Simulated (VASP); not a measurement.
# Ti₄PH₃Se₈: molecular dynamics with a thermostat, by thermostat

Ti₄PH₃Se₈, slab, 16 atoms in the cell. PBE, molecular dynamics; PAW potentials Se, Ti, P, H (PBE set).

| Thermostat | Mean temperature (K) | Rise of the mean potential energy above the start (meV/atom) | Electronic steps per ionic step after the first | Time (s) |
|---|---|---|---|---|
| friction on the slab alone, molecule free | 361 | 19.0 | 4.6 | 797 |
| friction on all atoms | 411 | 25.6 | 4.1 | 720 |
| friction on the molecule alone | 328 | 28.1 | 4.1 | 651 |
| Nose-Hoover on all atoms | 506 | 48.3 | 5.5 | 672 |
| none (NVE) | 276 | 21.5 | 5.3 | 722 |

Limits: 85 fs of 16 atoms are too short for converged averages.

## Input of the first row

INCAR:
```
SYSTEM = Ti4PH3Se8
ALGO = Fast
EDIFF = 1E-5
ENCUT = 260
GGA = PE
IBRION = 0
ISIF = 0
ISMEAR = -1
ISYM = 0
KPAR = 2
LANGEVIN_GAMMA = 20 20 0 0
LASPH = .TRUE.
LCHARG = .FALSE.
LREAL = Auto
LWAVE = .FALSE.
MDALGO = 3
NCORE = 2
NELM = 60
NELMIN = 4
NSW = 170
POTIM = 0.5
PREC = Normal
RANDOM_SEED = 370239 0 0
SIGMA = 0.05
TEBEG = 500
TEEND = 500
```

KPOINTS:
```
k-points
0
Monkhorst-Pack
  2 2 1
```

POSCAR:
```
Ti4PH3Se8
1.0
    7.0720036133      0.0000000000      0.0000000000
   -3.5360018066      6.1245347847      0.0000000000
    0.0000000000      0.0000000000     23.1421416000
Se Ti P H
8 4 1 3
Selective dynamics
Direct
    0.3333333334      0.1666666667      0.3456897006  F F F
    0.3333333334      0.6666666667      0.3456897006  F F F
    0.8333333334      0.1666666667      0.3456897006  F F F
    0.8333333334      0.6666666667      0.3456897006  F F F
    0.1666666667      0.3333333333      0.4781079379  T T T
    0.1666666667      0.8333333333      0.4781079379  T T T
    0.6666666667      0.3333333333      0.4781079379  T T T
    0.6666666666      0.8333333333      0.4781079379  T T T
    0.0000000000      0.0000000000      0.4118988193  T T T
    0.0000000000      0.5000000000      0.4118988193  T T T
    0.5000000000      0.0000000000      0.4118988193  T T T
    0.5000000000      0.5000000000      0.4118988193  T T T
    0.9570633823      0.6103276121      0.5988875982  T T T
    0.8240248786      0.3773770977      0.5881928231  T T T
    0.8313463101      0.6050773097      0.6491249539  T T T
    0.8333333333      0.6666666666      0.5593450176  T T T
```

Commands:
```
cat potpaw_PBE.64/Se/POTCAR potpaw_PBE.64/Ti/POTCAR potpaw_PBE.64/P/POTCAR potpaw_PBE.64/H/POTCAR > POTCAR
mpirun -np 4 vasp_std > vasp.out
```

Changes of the last row against the first:
```
- MDALGO = 3
- LANGEVIN_GAMMA = 20 20 0 0
+ MDALGO = 1
+ ANDERSEN_PROB = 0.0
```

VASP 6.6.1 took 797 s on 4 cores (Intel Xeon 6975P-C (Granite Rapids)), a shared host.
